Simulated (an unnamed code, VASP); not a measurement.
# SiC (Moissanite 3C): VASP beside the unnamed code

Wanted: the spread between two codes on one cell, functional and k mesh. The cell is taken from a series of runs on this material, whose earlier steps may have relaxed, scaled, displaced or heated it; both programs get it as it stands.

Calculated with the unnamed code; plane waves, with VASP 6.6.1 beside it; LDA.

### Step 1. The structure

Symmetry: I-4m2, No. 119, tetragonal system. The conventional cell has a = 3.000 Å, b = 3.000 Å, c = 4.389 Å, α = 90.00°, β = 90.00°, γ = 90.00°. C has 4 Si at 1.86 Å nearest. Nearest to Si lie 4 C at 1.86 Å. Farther neighbours are not listed.

### Step 2. VASP: zone-centre phonons, LDA, pair 1

Second derivatives magnify differences that forces hide, and they need a tight electronic threshold.

Lines of VASP's logs that name or quote its potential files are left out.

The input, INCAR:

```
SYSTEM = SiC
PREC = Accurate
ENCUT = 600
EDIFF = 1E-08
NELM = 120
ISMEAR = 0
SIGMA = 0.01
LREAL = .FALSE.
ALGO = Normal
GGA = CA
NBANDS = 10
LORBIT = 11
LWAVE = .FALSE.
LCHARG = .FALSE.
ISIF = 2
IBRION = 8
LEPSILON = .TRUE.
LASPH = .TRUE.
GGA_COMPAT = .FALSE.
EFERMI = MIDGAP
KPAR = 2
```

The input, POSCAR:

```
SiC
1.0
    0.0000000000      2.1212434466      2.1944653386
    2.1212434466      0.0000000000      2.1944653386
    2.1212434466      2.1212434466      0.0000000000
C Si
1 1
Direct
    0.7500000000      0.7500000000      0.7500000000
    0.0000000000      0.0000000000      0.0000000000
```

The input, KPOINTS:

```
Automatic mesh
0
Gamma
12 12 12
0 0 0
```

PAW data sets: C and Si (LDA family, release 64).

On the command line:

```
> mpirun -np 2 vasp_std
```

Numbers of over 12 decimals in the logs are rounded to 6 here.

The program printed:

```text
[banner, memory and clock lines left out]
running    2 mpi-ranks, on    1 nodes
 distrk:  each k-point on    1 cores,    2 groups
 distr:  one band on    1 cores,    1 groups

 POSCAR found type information on POSCAR C Si
 POSCAR found :  2 types and       2 ions
 LDA part: xc-table for (Slater(with rela. corr.)+CA(PZ))
 , standard interpolation
 POSCAR, INCAR and KPOINTS ok, starting setup
 FFT: planning ... GRIDC
 FFT: planning ... GRID_SOFT
 FFT: planning ... GRID
 WAVECAR not read
 entering main loop
       N       E                     dE             d eps       ncg     rms          rms(c)
DAV:   1     0.301187029083E+01    0.30119E+01   -0.43829E+03  3398   0.762E+02
DAV:   2    -0.181813483464E+02   -0.21193E+02   -0.20132E+02  4200   0.119E+02
DAV:   3    -0.187954259290E+02   -0.61408E+00   -0.61285E+00  3892   0.177E+01
DAV:   4    -0.187980251807E+02   -0.25993E-02   -0.25990E-02  3716   0.140E+00
DAV:   5    -0.187980379350E+02   -0.12754E-04   -0.12754E-04  3782   0.920E-02    0.957E+00
DAV:   6    -0.167248356569E+02    0.20732E+01   -0.76029E+00  3406   0.134E+01    0.424E+00
DAV:   7    -0.166407152482E+02    0.84120E-01   -0.42994E-01  3906   0.408E+00    0.187E+00
DAV:   8    -0.166201325296E+02    0.20583E-01   -0.27774E-02  3490   0.109E+00    0.179E-01
DAV:   9    -0.166197717524E+02    0.36078E-03   -0.17989E-03  4020   0.250E-01    0.955E-02
DAV:  10    -0.166197842215E+02   -0.12469E-04   -0.10764E-04  3474   0.701E-02    0.322E-02
DAV:  11    -0.166197846034E+02   -0.38186E-06   -0.23857E-06  3912   0.111E-02    0.144E-02
DAV:  12    -0.166197843821E+02    0.22134E-06   -0.68946E-07  3364   0.428E-03    0.582E-04
DAV:  13    -0.166197843864E+02   -0.43268E-08   -0.31828E-08  3624   0.122E-03
   1 F= -.16619784E+02 E0= -.16619784E+02  d E =0.000000E+00
 Linear response reoptimize wavefunctions to high precision
DAV:   1    -0.166197843894E+02   -0.30075E-08   -0.34956E-10  2218   0.138E-04
DAV:   2    -0.166197843894E+02   -0.12506E-10   -0.13495E-11  1688   0.329E-05
 Linear response G [H, r] |phi>, progress :
  Direction:   1
       N       E                     dE             d eps       ncg     rms
RMM:   1    -0.383426829778E+02   -0.38343E+02   -0.25168E+01  8403   0.432E+01
RMM:   2    -0.310889668623E+02    0.72537E+01   -0.22809E+00  5222   0.110E+01
RMM:   3    -0.310885855057E+02    0.38136E-03   -0.27382E-02  5379   0.107E+00
RMM:   4    -0.310880098170E+02    0.57569E-03   -0.77806E-04  5700   0.120E-01
RMM:   5    -0.310879656402E+02    0.44177E-04   -0.59702E-05  5622   0.154E-02
RMM:   6    -0.310879608236E+02    0.48167E-05   -0.62944E-06  5924   0.210E-03
RMM:   7    -0.310879603024E+02    0.52124E-06   -0.87184E-07  5480   0.336E-04
RMM:   8    -0.310879602160E+02    0.86326E-07    0.42850E-07  4708   0.906E-05
RMM:   9    -0.310879602144E+02    0.16371E-08   -0.62793E-07  3984   0.654E-05
RMM:  10    -0.310879602163E+02   -0.19072E-08   -0.23022E-06  3561   0.650E-05
RMM:  11    -0.310879602121E+02    0.41933E-08   -0.46069E-06  2974   0.654E-05
RMM:  12    -0.310879602093E+02    0.27545E-08   -0.19602E-06  2238   0.649E-05
 Linear response G [H, r] |phi>, progress :
  Direction:   2
       N       E                     dE             d eps       ncg     rms
RMM:   1    -0.312863746922E+02   -0.31286E+02    0.14995E+01  8301   0.411E+01
RMM:   2    -0.270011882249E+02    0.42852E+01   -0.18080E+00  5186   0.989E+00
RMM:   4    -0.269995858716E+02    0.49043E-03   -0.67664E-04  5695   0.107E-01
RMM:   5    -0.269995456881E+02    0.40183E-04   -0.54723E-05  5617   0.139E-02
RMM:   6    -0.269995412969E+02    0.43912E-05   -0.65292E-06  5893   0.196E-03
RMM:   7    -0.269995407882E+02    0.50868E-06   -0.23223E-06  5367   0.353E-04
RMM:   8    -0.269995406635E+02    0.12476E-06   -0.10782E-06  4668   0.128E-04
RMM:   9    -0.269995406525E+02    0.11013E-07   -0.10417E-07  4011   0.104E-04
RMM:  10    -0.269995406397E+02    0.12790E-07   -0.14168E-06  3647   0.103E-04
RMM:  11    -0.269995406386E+02    0.11148E-08    0.20514E-06  3023   0.103E-04
RMM:  12    -0.269995406332E+02    0.53176E-08    0.32957E-08  2288   0.102E-04
 Linear response G [H, r] |phi>, progress :
  Direction:   3
       N       E                     dE             d eps       ncg     rms
RMM:   1    -0.343873420405E+02   -0.34387E+02   -0.69555E+00  8230   0.416E+01
RMM:   2    -0.290252425038E+02    0.53621E+01   -0.19472E+00  5160   0.102E+01
RMM:   3    -0.290240164646E+02    0.12260E-02   -0.21151E-02  5290   0.982E-01
RMM:   4    -0.290237628436E+02    0.25362E-03   -0.26556E-04  5565   0.111E-01
RMM:   5    -0.290237613513E+02    0.14923E-05   -0.71502E-06  5535   0.144E-02
RMM:   6    -0.290237611518E+02    0.19944E-06   -0.47630E-07  5680   0.201E-03
RMM:   7    -0.290237611248E+02    0.27063E-07    0.16090E-08  5234   0.338E-04
RMM:   8    -0.290237611091E+02    0.15654E-07    0.60314E-07  4496   0.106E-04
RMM:   9    -0.290237611134E+02   -0.42462E-08   -0.37177E-08  3820   0.806E-05
[...]
RMM:   5    -0.277859329780E+00   -0.13734E-08   -0.83156E-10  5027   0.225E-04
 change of polarisation eV/A/(eV/A) component  2 :     0.180     0.556    -0.114
 dielectric tensor                  component  2 :     1.654     6.092    -1.041
 Linear response to external field (no local field effect), progress :
  Direction:   3
[...]
Linear response to external field, progress :
  Direction:   3
       N       E                     dE             d eps       ncg     rms          rms(c)
RMM:   1    -0.336509094092E+00   -0.33651E+00   -0.13355E+00 12801   0.251E+00
RMM:   2    -0.344160592557E+00   -0.76515E-02   -0.23784E-03  8931   0.358E-01    0.857E-01
RMM:   3    -0.334447289506E+00    0.97133E-02   -0.50268E-03  8884   0.422E-01    0.495E-01
RMM:   4    -0.342702069944E+00   -0.82548E-02   -0.60011E-03  8985   0.463E-01    0.747E-02
RMM:   5    -0.344660100596E+00   -0.19580E-02   -0.13029E-04  9043   0.851E-02    0.945E-03
RMM:   6    -0.344744812679E+00   -0.84712E-04   -0.11539E-06  9400   0.829E-03    0.475E-03
RMM:   7    -0.344785360592E+00   -0.40548E-04   -0.76320E-08  9276   0.212E-03    0.284E-04
RMM:   8    -0.344788606526E+00   -0.32459E-05   -0.44130E-09  9877   0.412E-04    0.111E-04
RMM:   9    -0.344787821674E+00    0.78485E-06   -0.51466E-10  8134   0.127E-04    0.205E-05
RMM:  10    -0.344787960266E+00   -0.13859E-06   -0.93647E-11  5276   0.297E-05    0.783E-06
 change of polarisation eV/A/(eV/A) component  3 :     0.207     0.071     0.653
 dielectric tensor                  component  3 :     1.894     0.648     6.980
 Linear response DOF=           4
 Linear response progress:
  Degree of freedom:   1/  4
       N       E                     dE             d eps       ncg     rms          rms(c)
RMM:   1    -0.127998570537E+00   -0.12800E+00    0.49224E-02 21129   0.208E+00
RMM:   2    -0.124589898041E+00    0.34087E-02   -0.25165E-03 14526   0.412E-01    0.215E-01
RMM:   3    -0.124570575237E+00    0.19323E-04   -0.82705E-04 14312   0.181E-01    0.105E-01
RMM:   4    -0.125662515181E+00   -0.10919E-02   -0.63237E-04 14497   0.151E-01    0.189E-02
RMM:   5    -0.125649027760E+00    0.13487E-04   -0.81778E-06 15301   0.217E-02    0.180E-03
RMM:   6    -0.125657929064E+00   -0.89013E-05   -0.99632E-08 15779   0.242E-03    0.873E-04
RMM:   7    -0.125653739472E+00    0.41896E-05   -0.62379E-09 15642   0.487E-04    0.100E-04
RMM:   8    -0.125654418630E+00   -0.67916E-06   -0.67537E-10 15812   0.101E-04    0.289E-05
RMM:   9    -0.125654352305E+00    0.66325E-07   -0.31822E-10 16559   0.275E-05    0.307E-06
RMM:  10    -0.125654370159E+00   -0.17854E-07   -0.54003E-10 15543   0.690E-06    0.174E-06
RMM:  11    -0.125654368646E+00    0.15131E-08   -0.57772E-09 12484   0.456E-06    0.147E-07
 first order change of Fermi-energy   0.57883E-04
 force on displaced ion       1 direction 1 : -20.681   0.000   0.000
 Born effective charge ion    1 direction 1 :  -2.717   0.000   0.000
 Linear response progress:
  Degree of freedom:   2/  4
       N       E                     dE             d eps       ncg     rms          rms(c)
RMM:   1    -0.127658473498E+00   -0.12766E+00    0.57825E-02 12279   0.210E+00
RMM:   2    -0.124459150899E+00    0.31993E-02   -0.24745E-03  8581   0.409E-01    0.220E-01
RMM:   3    -0.124383553310E+00    0.75598E-04   -0.88353E-04  8381   0.186E-01    0.108E-01
RMM:   4    -0.125475663424E+00   -0.10921E-02   -0.68066E-04  8475   0.156E-01    0.192E-02
RMM:   5    -0.125452139277E+00    0.23524E-04   -0.93879E-06  8932   0.227E-02    0.193E-03
RMM:   6    -0.125461852921E+00   -0.97136E-05   -0.11601E-07  9193   0.258E-03    0.919E-04
RMM:   7    -0.125457255494E+00    0.45974E-05   -0.53177E-09  9203   0.490E-04    0.989E-05
RMM:   8    -0.125457959324E+00   -0.70383E-06   -0.52989E-10  9168   0.105E-04    0.301E-05
RMM:   9    -0.125457899080E+00    0.60244E-07   -0.96121E-11  9716   0.278E-05    0.389E-06
RMM:  10    -0.125457918515E+00   -0.19435E-07   -0.10013E-10  9325   0.802E-06    0.211E-06
RMM:  11    -0.125457917063E+00    0.14521E-08    0.21693E-09  7278   0.535E-06    0.159E-07
 first order change of Fermi-energy  -0.82157E+00
 force on displaced ion       1 direction 3 :   0.000   0.000 -21.142
 Born effective charge ion    1 direction 3 :   0.000   0.000  -2.781
 Linear response progress:
  Degree of freedom:   3/  4
       N       E                     dE             d eps       ncg     rms          rms(c)
RMM:   1    -0.164714095839E-01   -0.16471E-01   -0.10096E-02 22768   0.868E-01
RMM:   2    -0.143003856677E-01    0.21710E-02   -0.58814E-04 14633   0.192E-01    0.135E-01
RMM:   3    -0.142042950474E-01    0.96091E-04   -0.49574E-05 14932   0.488E-02    0.766E-02
RMM:   4    -0.142821229127E-01   -0.77828E-04   -0.48392E-05 15013   0.481E-02    0.897E-03
RMM:   5    -0.142739750668E-01    0.81478E-05   -0.12473E-06 15322   0.786E-03    0.133E-03
RMM:   6    -0.142717175325E-01    0.22575E-05   -0.65842E-09 15664   0.765E-04    0.637E-04
RMM:   7    -0.142703446764E-01    0.13729E-05   -0.28669E-09 15688   0.246E-04    0.869E-05
RMM:   8    -0.142704182280E-01   -0.73552E-07   -0.26392E-10 16255   0.423E-05    0.200E-05
RMM:   9    -0.142704399429E-01   -0.21715E-07    0.11363E-09 16321   0.137E-05    0.325E-06
RMM:  10    -0.142704329546E-01    0.69883E-08    0.63735E-09 15134   0.385E-06    0.932E-07
 first order change of Fermi-energy  -0.45175E-05
 force on displaced ion       2 direction 1 : -20.682  -0.000   0.000
 Born effective charge ion    2 direction 1 :   2.715   0.000   0.000
 Linear response progress:
  Degree of freedom:   4/  4
       N       E                     dE             d eps       ncg     rms          rms(c)
RMM:   1    -0.166625621883E-01   -0.16663E-01   -0.59351E-03 13069   0.889E-01
RMM:   2    -0.147350449193E-01    0.19275E-02   -0.59857E-04  8678   0.192E-01    0.140E-01
RMM:   3    -0.146479052549E-01    0.87140E-04   -0.61290E-05  8787   0.528E-02    0.793E-02
RMM:   4    -0.147495732916E-01   -0.10167E-03   -0.56363E-05  8808   0.509E-02    0.986E-03
RMM:   5    -0.147422927830E-01    0.72805E-05   -0.13878E-06  8959   0.819E-03    0.137E-03
RMM:   6    -0.147403407656E-01    0.19520E-05   -0.96488E-09  9122   0.753E-04    0.690E-04
RMM:   7    -0.147389821322E-01    0.13586E-05   -0.10291E-09  9143   0.257E-04    0.845E-05
RMM:   8    -0.147390663694E-01   -0.84237E-07    0.42660E-10  9483   0.447E-05    0.233E-05
RMM:   9    -0.147390879452E-01   -0.21576E-07   -0.97479E-10  9493   0.137E-05    0.309E-06
RMM:  10    -0.147390806222E-01    0.73229E-08   -0.10092E-09  8834   0.370E-06    0.112E-06
 first order change of Fermi-energy   0.82238E+00
 force on displaced ion       2 direction 3 :   0.000   0.000 -21.141
 Born effective charge ion    2 direction 3 :   0.000   0.000   2.780
 Born effective charges drift removed
 Linear response finished
```

Hardware: 2 MPI ranks of Intel Xeon Platinum 8259CL at 2.50GHz (Skylake/Cascade Lake), shared host.

From OUTCAR (step 2):

```text
ion  position               nearest neighbor table
   1  0.750  0.750  0.750-   2 1.86   2 1.86   2 1.86   2 1.86
   2  0.000  0.000  0.000-   1 1.86   1 1.86   1 1.86   1 1.86

  LATTYP: Found a body centered tetragonal cell.
 ALAT       =     2.9998912513
 C/A-ratio  =     1.4630299266

 Subroutine GETGRP returns: Found  8 space group operations
 (whereof  8 operations were pure point group operations)

The static configuration has the point symmetry D_2d.

 Found    163 irreducible k-points:

   k-points           NKPTS =    163   k-points in BZ     NKDIM =    163   number of bands    NBANDS=     10

   dimension x,y,z NGX =    24 NGY =   24 NGZ =   24
   dimension x,y,z NGXF=    48 NGYF=   48 NGZF=   48

   ENCUT  =  600.0 eV  44.10 Ry    6.64 a.u.   6.10  6.10  5.99*2*pi/ulx,y,z

   NELECT =       8.0000    total number of electrons

 k-points in reciprocal lattice and weights: Automatic mesh
   0.00000000  0.00000000  0.00000000       0.001
   0.08333333 -0.00000000  0.00000000       0.005
   0.16666667  0.00000000  0.00000000       0.005
   0.25000000  0.00000000  0.00000000       0.005
   0.33333333  0.00000000  0.00000000       0.005
   0.41666667 -0.00000000  0.00000000       0.005
   0.50000000  0.00000000  0.00000000       0.002
   0.08333333  0.08333333  0.00000000       0.001
   0.16666667  0.08333333  0.00000000       0.005
[...]
-0.33333333  0.16666667  0.50000000       0.002
  -0.25000000  0.25000000  0.50000000       0.001

 average (electrostatic) potential at core
       1 -48.3591       2 -81.2802

  Total        1.2054865      1.2054865      0.0280949      0.0000000      0.0000000      0.0000000
  in kB       97.7987243     97.7987243      2.2792839      0.0000000      0.0000000      0.0000000
  external PRESSURE =      65.9589108 kB  Pullay stress =       0.0000000 kB

  energy-cutoff  :      600.00
  volume of cell :       19.75
      direct lattice vectors                 reciprocal lattice vectors
     0.000000000  2.121243447  2.194465339    -0.235710805  0.235710805  0.227845932
     2.121243447  0.000000000  2.194465339     0.235710805 -0.235710805  0.227845932
     2.121243447  2.121243447  0.000000000     0.235710805  0.235710805 -0.227845932

 POSITION                                       TOTAL-FORCE (eV/Angst)
 -----------------------------------------------------------------------------------
      3.18187      3.18187      3.29170        -0.000000     -0.000000      0.000000
      0.00000      0.00000      0.00000         0.000000      0.000000     -0.000000
 -----------------------------------------------------------------------------------
    total drift:                               -0.000000     -0.000000     -0.000000

 MACROSCOPIC STATIC DIELECTRIC TENSOR (including local field effects in DFT)
 ------------------------------------------------------
           6.849809     0.000000     0.000000
          -0.000000     6.849809    -0.000000
           0.000000     0.000000     6.980084
 ------------------------------------------------------

 PIEZOELECTRIC TENSOR (including local field effects)  for field in x, y, z        (C/m^2)
          XX          YY          ZZ          XY          YZ          ZX
  --------------------------------------------------------------------------------
  x     0.00000     0.00000     0.00000     0.00000     1.00706     0.00000
  y     0.00000     0.00000     0.00000     0.00000     0.00000     1.00706
  z     0.00000     0.00000     0.00000     0.97392     0.00000     0.00000

 BORN EFFECTIVE CHARGES (including local field effects) (in |e|, cummulative output)
 ---------------------------------------------------------------------------------
 ion    1
    1    -2.71617     0.00000     0.00000
    2     0.00000    -2.71617     0.00000
    3     0.00000     0.00000    -2.78055
 ion    2
    1     2.71617     0.00000     0.00000
    2     0.00000     2.71617    -0.00000
    3     0.00000     0.00000     2.78055

 Eigenvectors and eigenvalues of the dynamical matrix
 ----------------------------------------------------

   1 f  =   24.782340 THz   155.712037 2PiTHz  826.649893 cm-1   102.491478 meV
             X         Y         Z           dx          dy          dz
      3.181865  3.181865  3.291698    -0.000000   -0.000000   -0.836931
      0.000000  0.000000  0.000000    -0.000000    0.000000    0.547308

   2 f  =   24.511145 THz   154.008065 2PiTHz  817.603784 cm-1   101.369904 meV
             X         Y         Z           dx          dy          dz
      3.181865  3.181865  3.291698     0.836920    0.000000   -0.000000
      0.000000  0.000000  0.000000    -0.547326   -0.000000    0.000000

   3 f  =   24.511145 THz   154.008065 2PiTHz  817.603784 cm-1   101.369904 meV
             X         Y         Z           dx          dy          dz
      3.181865  3.181865  3.291698     0.000000   -0.836920    0.000000
      0.000000  0.000000  0.000000    -0.000000    0.547326   -0.000000

   4 f/i=    0.000245 THz     0.001542 2PiTHz    0.008186 cm-1     0.001015 meV
             X         Y         Z           dx          dy          dz
      3.181865  3.181865  3.291698     0.539510    0.092167   -0.000001
      0.000000  0.000000  0.000000     0.824968    0.140933   -0.000002

   5 f/i=    0.000245 THz     0.001542 2PiTHz    0.008186 cm-1     0.001015 meV
             X         Y         Z           dx          dy          dz
      3.181865  3.181865  3.291698    -0.092167    0.539510   -0.000006
      0.000000  0.000000  0.000000    -0.140933    0.824968   -0.000009

   6 f/i=    0.000258 THz     0.001623 2PiTHz    0.008617 cm-1     0.001068 meV
             X         Y         Z           dx          dy          dz
      3.181865  3.181865  3.291698    -0.000000    0.000006    0.547308
      0.000000  0.000000  0.000000    -0.000000    0.000010    0.836931

 MACROSCOPIC STATIC DIELECTRIC TENSOR IONIC CONTRIBUTION
 ------------------------------------------------------
           3.268572    -0.000000     0.000000
          -0.000000     3.268572    -0.000000
           0.000000    -0.000000     3.350851
 ------------------------------------------------------

 ELASTIC MODULI CONTR FROM IONIC RELAXATION (kBar)
 Direction    XX          YY          ZZ          XY          YZ          ZX
 --------------------------------------------------------------------------------
 XX           0.0000      0.0000      0.0000      0.0000      0.0000      0.0000
 YY           0.0000      0.0000      0.0000      0.0000      0.0000      0.0000
 ZZ           0.0000      0.0000      0.0000      0.0000      0.0000      0.0000
 XY           0.0000      0.0000      0.0000   -371.2776     -0.0000     -0.0000
 YZ           0.0000      0.0000      0.0000     -0.0000   -376.9013      0.0000
 ZX           0.0000      0.0000      0.0000     -0.0000      0.0000   -363.5119
 --------------------------------------------------------------------------------

 PIEZOELECTRIC TENSOR IONIC CONTR  for field in x, y, z        (C/m^2)
          XX          YY          ZZ          XY          YZ          ZX
  --------------------------------------------------------------------------------
  x     0.00000     0.00000     0.00000    -0.00000    -1.04440     0.00000
  y     0.00000     0.00000     0.00000     0.00000    -0.00000    -1.02568
  z     0.00000     0.00000     0.00000    -1.04954    -0.00000    -0.00000
```

(Part 1 of 2 ends here.)

[Lines on the potential files, build, host, timing and source positions are cut from VASP's logs without a mark.]

[Logs are printed without paths, hosts, clocks, repeated set-up lines and the standing remarks that a program may print on its own settings, such as how far it seeks lower states.]

[Hosts, paths, dates, database ids (printed as entryN), source tags and the programs' standing remarks are cut or masked in the printed files.]

[VASP runs that did not converge can be left out without a line of their own.]
